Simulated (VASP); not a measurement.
# Vibrations of NbAs2: a test of the settings, part 3 of 3

Aim: test the modes of NbAs2 against the numerical settings. The starting structure is a measured crystal structure from the Crystallography Open Database.

VASP 6.6.1.

Results so far: reference Ag (5) 302.2 cm⁻¹; a 5×5×5 mesh Ag (5) 302.5 cm⁻¹.

The database entry behind the starting cell differs from later determinations by our own check (b about 0.4 % long), so it need not match the best structure at ambient conditions.

### 4. Modes with a cutoff of 290 eV

Level of this step: LDA; plane waves and PAW (Nb_sv, As) (VASP).

Against step 2 the input has ENCUT = 290.

The input, INCAR:

```
SYSTEM = NbAs2
PREC = Accurate
ENCUT = 290
EDIFF = 1E-08
NELM = 100
ISMEAR = 0
SIGMA = 0.05
LREAL = .FALSE.
ALGO = Normal
GGA = CA
NBANDS = 29
LASPH = .TRUE.
LORBIT = 11
LWAVE = .FALSE.
LCHARG = .FALSE.
KPAR = 8
IBRION = 6
NFREE = 2
POTIM = 0.015
NSW = 1
ISIF = 2
```

The input, POSCAR:

```
NbAs2
1.0
    0.0000000000     -3.3448474355      0.0000000000
   -4.6412073640      1.6724237178     -0.0019061599
   -0.8480402069      1.6724237178     -6.7305058920
Nb As
2 4
Direct
    0.1568456899      0.1181105265      0.1955808534
    0.8431543101      0.8818894735      0.8044191466
    0.8587784896      0.2461421405      0.4714148387
    0.1412215104      0.7538578595      0.5285851613
    0.4053678924      0.7022421544      0.1084936305
    0.5946321076      0.2977578456      0.8915063695
```

The input, KPOINTS:

```
Automatic mesh
0
Gamma
10 10 10
0 0 0
```

PAW data sets: Nb_sv and As (LDA family, release 64).

The run is started by

```console
mpirun -np 8 vasp_std
```

Log:

```text
[... set-up lines as in an earlier step ...]
 entering main loop
       N       E                     dE             d eps       ncg     rms          rms(c)
DAV:   1     0.276461300643E+03    0.27646E+03   -0.17146E+04 17524   0.983E+02
DAV:   2    -0.237692167593E+02   -0.30023E+03   -0.29116E+03 23137   0.392E+02
DAV:   3    -0.475086888222E+02   -0.23739E+02   -0.23434E+02 27344   0.829E+01
DAV:   4    -0.494213500561E+02   -0.19127E+01   -0.19060E+01 26635   0.206E+01
[...]
DAV:  13    -0.477040284938E+02   -0.24468E-06   -0.40610E-06 27779   0.955E-03    0.242E-03
DAV:  14    -0.477040283995E+02    0.94274E-07   -0.50767E-07 26539   0.454E-03    0.124E-03
DAV:  15    -0.477040284014E+02   -0.18563E-08   -0.38082E-08 17027   0.120E-03
   1 F= -.47704028E+02 E0= -.47703589E+02  d E =-.878478E-03
[... from here on, the cycles between the ionic steps are left out ...]
   2 F= -.47702063E+02 E0= -.47701638E+02  d E =-.851002E-03
   3 F= -.47702126E+02 E0= -.47701686E+02  d E =-.878734E-03
   4 F= -.47702439E+02 E0= -.47702001E+02  d E =-.877550E-03
   5 F= -.47702441E+02 E0= -.47702002E+02  d E =-.877557E-03
   6 F= -.47701771E+02 E0= -.47701312E+02  d E =-.919455E-03
   7 F= -.47701725E+02 E0= -.47701310E+02  d E =-.829966E-03
   8 F= -.47702684E+02 E0= -.47702225E+02  d E =-.917548E-03
   9 F= -.47702806E+02 E0= -.47702378E+02  d E =-.855402E-03
  10 F= -.47703325E+02 E0= -.47702886E+02  d E =-.877554E-03
  11 F= -.47703324E+02 E0= -.47702885E+02  d E =-.877554E-03
  12 F= -.47702631E+02 E0= -.47702202E+02  d E =-.857195E-03
  13 F= -.47702680E+02 E0= -.47702231E+02  d E =-.896606E-03
  14 F= -.47702640E+02 E0= -.47702186E+02  d E =-.909071E-03
  15 F= -.47702525E+02 E0= -.47702102E+02  d E =-.847282E-03
  16 F= -.47703169E+02 E0= -.47702731E+02  d E =-.875693E-03
  17 F= -.47703168E+02 E0= -.47702731E+02  d E =-.875696E-03
  18 F= -.47703034E+02 E0= -.47702595E+02  d E =-.877588E-03
  19 F= -.47703133E+02 E0= -.47702691E+02  d E =-.883549E-03
 Finite differences progress:
  Degree of freedom:   9/  9
  Displacement:        2/  2
  Total:              18/ 18
```

The job ended after 5.3 min (8 MPI ranks of AMD EPYC 9R45, shared host; peak memory 7.5 GiB).

From OUTCAR (step 4):

```text
  Total       -0.2736660     -0.3038152     -0.4120629      0.0000000      0.0000000      0.0429625
  in kB       -4.1966122     -4.6589450     -6.3189017      0.0000000      0.0000000      0.6588213
  external PRESSURE =      -5.0581530 kB  Pullay stress =       0.0000000 kB

 POSITION                                       TOTAL-FORCE (eV/Angst)
 -----------------------------------------------------------------------------------
     -0.71404      0.00000     -1.31658        -0.008025      0.000000     -0.021074
     -4.77521     -0.00000     -5.41583         0.026468      0.000000     -0.070409
     -1.54218     -1.67242     -3.17333         0.003391      0.000000     -0.014018
     -3.94707      1.67242     -3.55908        -0.000742      0.000000     -0.010020
     -3.35126      0.00000     -0.74656        -0.021391     -0.000000      0.121694
     -2.13799     -0.00000     -6.00086         0.000298      0.000000     -0.006173
 -----------------------------------------------------------------------------------
    total drift:                                0.000011     -0.000001      0.000073

  FREE ENERGIE OF THE ION-ELECTRON SYSTEM (eV)
  ---------------------------------------------------
  free  energy   TOTEN  =       -47.7031329035 eV

  energy  without entropy=      -47.7022493544  energy(sigma->0) =      -47.70269113

[... 1 part as in an earlier step ...]

[... 2 further parts left out ...]
[key lines of the parts left out:]
E-fermi :   8.6323
```

With a cutoff of 290 eV the compared modes are at the top Ag (5) 302.8, Bu (4) 295.6 cm⁻¹, at the bottom Ag (1) 138.2, Bu (1) 134.3 cm⁻¹, with 9 more of the listed ones between; the largest shift among the levels compared is +0.9 cm⁻¹, in Bu (4), from the reference.

### 5. Modes with a 12×12×12 mesh

Against step 2 the input has a 12×12×12 mesh.

INCAR, as its differences from that of step 4:

```diff
@@ -2,3 +2,3 @@
 PREC = Accurate
-ENCUT = 290
+ENCUT = 450
 EDIFF = 1E-08
```

POSCAR is that of step 4.

The input, KPOINTS:

```
Automatic mesh
0
Gamma
12 12 12
0 0 0
```

The run is started by

```console
mpirun -np 8 vasp_std
```

Log:

```text
[... set-up lines as in an earlier step ...]
 entering main loop
       N       E                     dE             d eps       ncg     rms          rms(c)
DAV:   1     0.386416016221E+03    0.38642E+03   -0.21301E+04 27688   0.136E+03
DAV:   2    -0.142723924753E+02   -0.40069E+03   -0.38872E+03 37797   0.509E+02
DAV:   3    -0.468795061285E+02   -0.32607E+02   -0.31927E+02 46728   0.108E+02
DAV:   4    -0.493789960446E+02   -0.24995E+01   -0.24862E+01 45248   0.245E+01
[...]
DAV:  13    -0.477106361254E+02   -0.28806E-06   -0.48064E-06 39928   0.112E-02    0.231E-03
DAV:  14    -0.477106360237E+02    0.10176E-06   -0.75283E-07 46019   0.636E-03    0.143E-03
DAV:  15    -0.477106360271E+02   -0.34115E-08   -0.52411E-08 36728   0.140E-03
   1 F= -.47710636E+02 E0= -.47710295E+02  d E =-.681956E-03
[... from here on, the cycles between the ionic steps are left out ...]
   2 F= -.47708641E+02 E0= -.47708312E+02  d E =-.656864E-03
   3 F= -.47708759E+02 E0= -.47708402E+02  d E =-.712452E-03
   4 F= -.47709055E+02 E0= -.47708713E+02  d E =-.683999E-03
   5 F= -.47709056E+02 E0= -.47708714E+02  d E =-.683999E-03
   6 F= -.47708342E+02 E0= -.47708016E+02  d E =-.650585E-03
   7 F= -.47708384E+02 E0= -.47708025E+02  d E =-.718807E-03
   8 F= -.47709420E+02 E0= -.47709045E+02  d E =-.749749E-03
   9 F= -.47709299E+02 E0= -.47708993E+02  d E =-.612526E-03
  10 F= -.47709935E+02 E0= -.47709596E+02  d E =-.678111E-03
  11 F= -.47709935E+02 E0= -.47709596E+02  d E =-.678114E-03
  12 F= -.47709358E+02 E0= -.47709027E+02  d E =-.662172E-03
  13 F= -.47709175E+02 E0= -.47708824E+02  d E =-.701834E-03
  14 F= -.47709244E+02 E0= -.47708906E+02  d E =-.674672E-03
  15 F= -.47709147E+02 E0= -.47708804E+02  d E =-.685121E-03
  16 F= -.47709778E+02 E0= -.47709439E+02  d E =-.679104E-03
  17 F= -.47709778E+02 E0= -.47709438E+02  d E =-.679106E-03
  18 F= -.47709680E+02 E0= -.47709349E+02  d E =-.661620E-03
  19 F= -.47709710E+02 E0= -.47709361E+02  d E =-.697227E-03
 Finite differences progress:
  Degree of freedom:   9/  9
  Displacement:        2/  2
  Total:              18/ 18
```

Run time: 16 min. Hardware: 8 MPI ranks; peak memory 21 GiB.

From OUTCAR (step 5):

```text
  Total        0.0187364     -0.0626280     -0.1427471     -0.0000000      0.0000000      0.0352231
  in kB        0.2873192     -0.9603872     -2.1889984     -0.0000000      0.0000000      0.5401398
  external PRESSURE =      -0.9540221 kB  Pullay stress =       0.0000000 kB

 POSITION                                       TOTAL-FORCE (eV/Angst)
 -----------------------------------------------------------------------------------
     -0.71404      0.00000     -1.31658        -0.009641      0.000000     -0.023687
     -4.77521     -0.00000     -5.41583         0.028013      0.000000     -0.067302
     -1.54218     -1.67242     -3.17333         0.012061     -0.000000     -0.006677
     -3.94707      1.67242     -3.55908        -0.009473      0.000000     -0.017445
     -3.35126      0.00000     -0.74656        -0.021936     -0.000000      0.123542
     -2.13799     -0.00000     -6.00086         0.000976      0.000000     -0.008431
 -----------------------------------------------------------------------------------
    total drift:                               -0.000007     -0.000000      0.000082

  FREE ENERGIE OF THE ION-ELECTRON SYSTEM (eV)
  ---------------------------------------------------
  free  energy   TOTEN  =       -47.7097095342 eV

  energy  without entropy=      -47.7090123072  energy(sigma->0) =      -47.70936092

[... 1 part as in an earlier step ...]

[... 2 further parts left out ...]
[key lines of the parts left out:]
E-fermi :   8.6117
```

With a 12×12×12 mesh the compared modes are at the top Ag (5) 302.9, Bu (4) 294.7 cm⁻¹, at the bottom Ag (1) 137.7, Bu (1) 134.0 cm⁻¹, with 9 more of the listed ones between; the largest shift among the levels compared is +0.7 cm⁻¹, in Ag (5), from the reference.

### 6. Modes with a smearing width of 0.02 eV

Against step 2 the input has SIGMA = 0.02.

INCAR, as its differences from that of step 5:

```diff
@@ -6,3 +6,3 @@
 ISMEAR = 0
-SIGMA = 0.05
+SIGMA = 0.02
 LREAL = .FALSE.
```

POSCAR is that of step 5.

The input, KPOINTS:

```
Automatic mesh
0
Gamma
10 10 10
0 0 0
```

The run is started by

```console
mpirun -np 8 vasp_std
```

Log:

```text
[... set-up lines as in an earlier step ...]
 entering main loop
       N       E                     dE             d eps       ncg     rms          rms(c)
DAV:   1     0.387046587958E+03    0.38705E+03   -0.21336E+04 16396   0.136E+03
DAV:   2    -0.144108918285E+02   -0.40146E+03   -0.38989E+03 22456   0.509E+02
DAV:   3    -0.468837550977E+02   -0.32473E+02   -0.31795E+02 27688   0.108E+02
DAV:   4    -0.493801616453E+02   -0.24964E+01   -0.24845E+01 26864   0.247E+01
[...]
DAV:  13    -0.477087803034E+02   -0.23451E-06   -0.41926E-06 23782   0.107E-02    0.219E-03
DAV:  14    -0.477087802358E+02    0.67594E-07   -0.89089E-07 27560   0.700E-03    0.150E-03
DAV:  15    -0.477087802328E+02    0.29604E-08   -0.92139E-08 24952   0.190E-03
   1 F= -.47708780E+02 E0= -.47708679E+02  d E =-.201531E-03
[... from here on, the cycles between the ionic steps are left out ...]
   2 F= -.47706901E+02 E0= -.47706829E+02  d E =-.142246E-03
   3 F= -.47706864E+02 E0= -.47706771E+02  d E =-.187295E-03
   4 F= -.47707203E+02 E0= -.47707103E+02  d E =-.200079E-03
   5 F= -.47707204E+02 E0= -.47707104E+02  d E =-.200079E-03
   6 F= -.47706476E+02 E0= -.47706367E+02  d E =-.218491E-03
   7 F= -.47706565E+02 E0= -.47706480E+02  d E =-.168709E-03
   8 F= -.47707507E+02 E0= -.47707415E+02  d E =-.184506E-03
   9 F= -.47707486E+02 E0= -.47707379E+02  d E =-.213362E-03
  10 F= -.47708080E+02 E0= -.47707981E+02  d E =-.197883E-03
  11 F= -.47708080E+02 E0= -.47707981E+02  d E =-.197883E-03
  12 F= -.47707451E+02 E0= -.47707358E+02  d E =-.186334E-03
  13 F= -.47707386E+02 E0= -.47707288E+02  d E =-.194298E-03
  14 F= -.47707331E+02 E0= -.47707224E+02  d E =-.213565E-03
  15 F= -.47707361E+02 E0= -.47707273E+02  d E =-.176899E-03
  16 F= -.47707927E+02 E0= -.47707827E+02  d E =-.199744E-03
  17 F= -.47707927E+02 E0= -.47707827E+02  d E =-.199744E-03
  18 F= -.47707837E+02 E0= -.47707736E+02  d E =-.201464E-03
  19 F= -.47707835E+02 E0= -.47707732E+02  d E =-.205283E-03
 Finite differences progress:
  Degree of freedom:   9/  9
  Displacement:        2/  2
  Total:              18/ 18
```

It took 9.6 min on 8 MPI ranks; peak memory 13 GiB; 77 min of CPU time.

OUTCAR, selected parts (step 6):

```text
  Total        0.0191977     -0.0470189     -0.1504622     -0.0000000      0.0000000      0.0502133
  in kB        0.2943925     -0.7210258     -2.3073080     -0.0000000      0.0000000      0.7700105
  external PRESSURE =      -0.9113138 kB  Pullay stress =       0.0000000 kB

 POSITION                                       TOTAL-FORCE (eV/Angst)
 -----------------------------------------------------------------------------------
     -0.71404      0.00000     -1.31658        -0.004566      0.000000     -0.025608
     -4.77521     -0.00000     -5.41583         0.022977      0.000000     -0.065352
     -1.54218     -1.67242     -3.17333         0.007913     -0.000000     -0.009834
     -3.94707      1.67242     -3.55908        -0.005276      0.000000     -0.014242
     -3.35126      0.00000     -0.74656        -0.026155     -0.000000      0.124955
     -2.13799     -0.00000     -6.00086         0.005106      0.000000     -0.009919
 -----------------------------------------------------------------------------------
    total drift:                               -0.000006     -0.000000      0.000086

  FREE ENERGIE OF THE ION-ELECTRON SYSTEM (eV)
  ---------------------------------------------------
  free  energy   TOTEN  =       -47.7078350173 eV

  energy  without entropy=      -47.7076297345  energy(sigma->0) =      -47.70773238

[... 2 parts as in an earlier step ...]

[... 1 further part left out ...]
[key lines of the parts left out:]
E-fermi :   8.6310
```

With a smearing width of 0.02 eV the compared modes are at the top Ag (5) 301.4, Bu (4) 294.8 cm⁻¹, at the bottom Ag (1) 138.8, Bu (1) 134.1 cm⁻¹, with 9 more of the listed ones between; the largest shift among the levels compared is -1.5 cm⁻¹, in Ag (4), from the reference.

### 7. All runs side by side

| run | Ag (5) | Bu (4) | Ag (4) | Bu (3) | Bg (1) | Au | Ag (1) | Bu (1) | core minutes |
| --- | --- | --- | --- | --- | --- | --- | --- | --- | --- |
| reference | 302.2 | 294.7 | 275.2 | 273.8 | 150.7 | 149.4 | 138.2 | 134.0 | 99.6 |
| a 5×5×5 mesh | 302.5 | 296.8 | 276.5 | 274.1 | 148.4 | 149.5 | 138.1 | 133.6 | 12.3 |
| a cutoff of 290 eV | 302.8 | 295.6 | 276.0 | 274.7 | 150.8 | 149.7 | 138.2 | 134.3 | 42.4 |
| a 12×12×12 mesh | 302.9 | 294.7 | 275.8 | 273.9 | 150.5 | 149.4 | 137.7 | 134.0 | 128.0 |
| a smearing width of 0.02 eV | 301.4 | 294.8 | 273.7 | 273.8 | 150.4 | 149.4 | 138.8 | 134.1 | 76.8 |

Modes are in cm⁻¹, degenerate ones as one, matched between runs by symmetry and order. A number in brackets counts the listed modes of one symmetry from the lowest. The symmetry labels come from an automatic analysis and can be wrong where levels nearly coincide. Levels within 1 cm⁻¹ of another in the first run are left out, since their labels are uncertain. Between the highest four and the lowest four, 5 more are left out. Core minutes are wall time times ranks of the run shown, on a shared host.

### 8. What came out

| Item | Value |
| --- | --- |
| Ag (5), reference | 302.2 cm⁻¹ |
| Bu (1), reference | 134.0 cm⁻¹ |
| Ag (5), a 5×5×5 mesh | 302.5 cm⁻¹ |
| Bu (1), a 5×5×5 mesh | 133.6 cm⁻¹ |
| Ag (5), a cutoff of 290 eV | 302.8 cm⁻¹ |
| Bu (1), a cutoff of 290 eV | 134.3 cm⁻¹ |
| Ag (5), a 12×12×12 mesh | 302.9 cm⁻¹ |
| Bu (1), a 12×12×12 mesh | 134.0 cm⁻¹ |
| Ag (5), a smearing width of 0.02 eV | 301.4 cm⁻¹ |
| Bu (1), a smearing width of 0.02 eV | 134.1 cm⁻¹ |

In words: The largest change comes with a 5×5×5 mesh: +4.4 cm⁻¹ in Ag (3). On finer settings the modes change by up to +0.7 cm⁻¹ in Ag (5) with a 12×12×12 mesh. Other changes move the modes by more: +4.4 cm⁻¹ in Ag (3) with a 5×5×5 mesh, +0.9 cm⁻¹ in Bu (4) with a cutoff of 290 eV and -1.5 cm⁻¹ in Ag (4) with a smearing width of 0.02 eV. Further runs on this material are not shown.

[Lines on the potential files, build, host, timing and source positions are cut from VASP's logs without a mark.]

[Logs are printed without paths, hosts, clocks, repeated set-up lines and the standing remarks that a program may print on its own settings, such as how far it seeks lower states.]

[Hosts, paths, dates, database ids (printed as entryN), source tags and the programs' standing remarks are cut or masked in the printed files.]
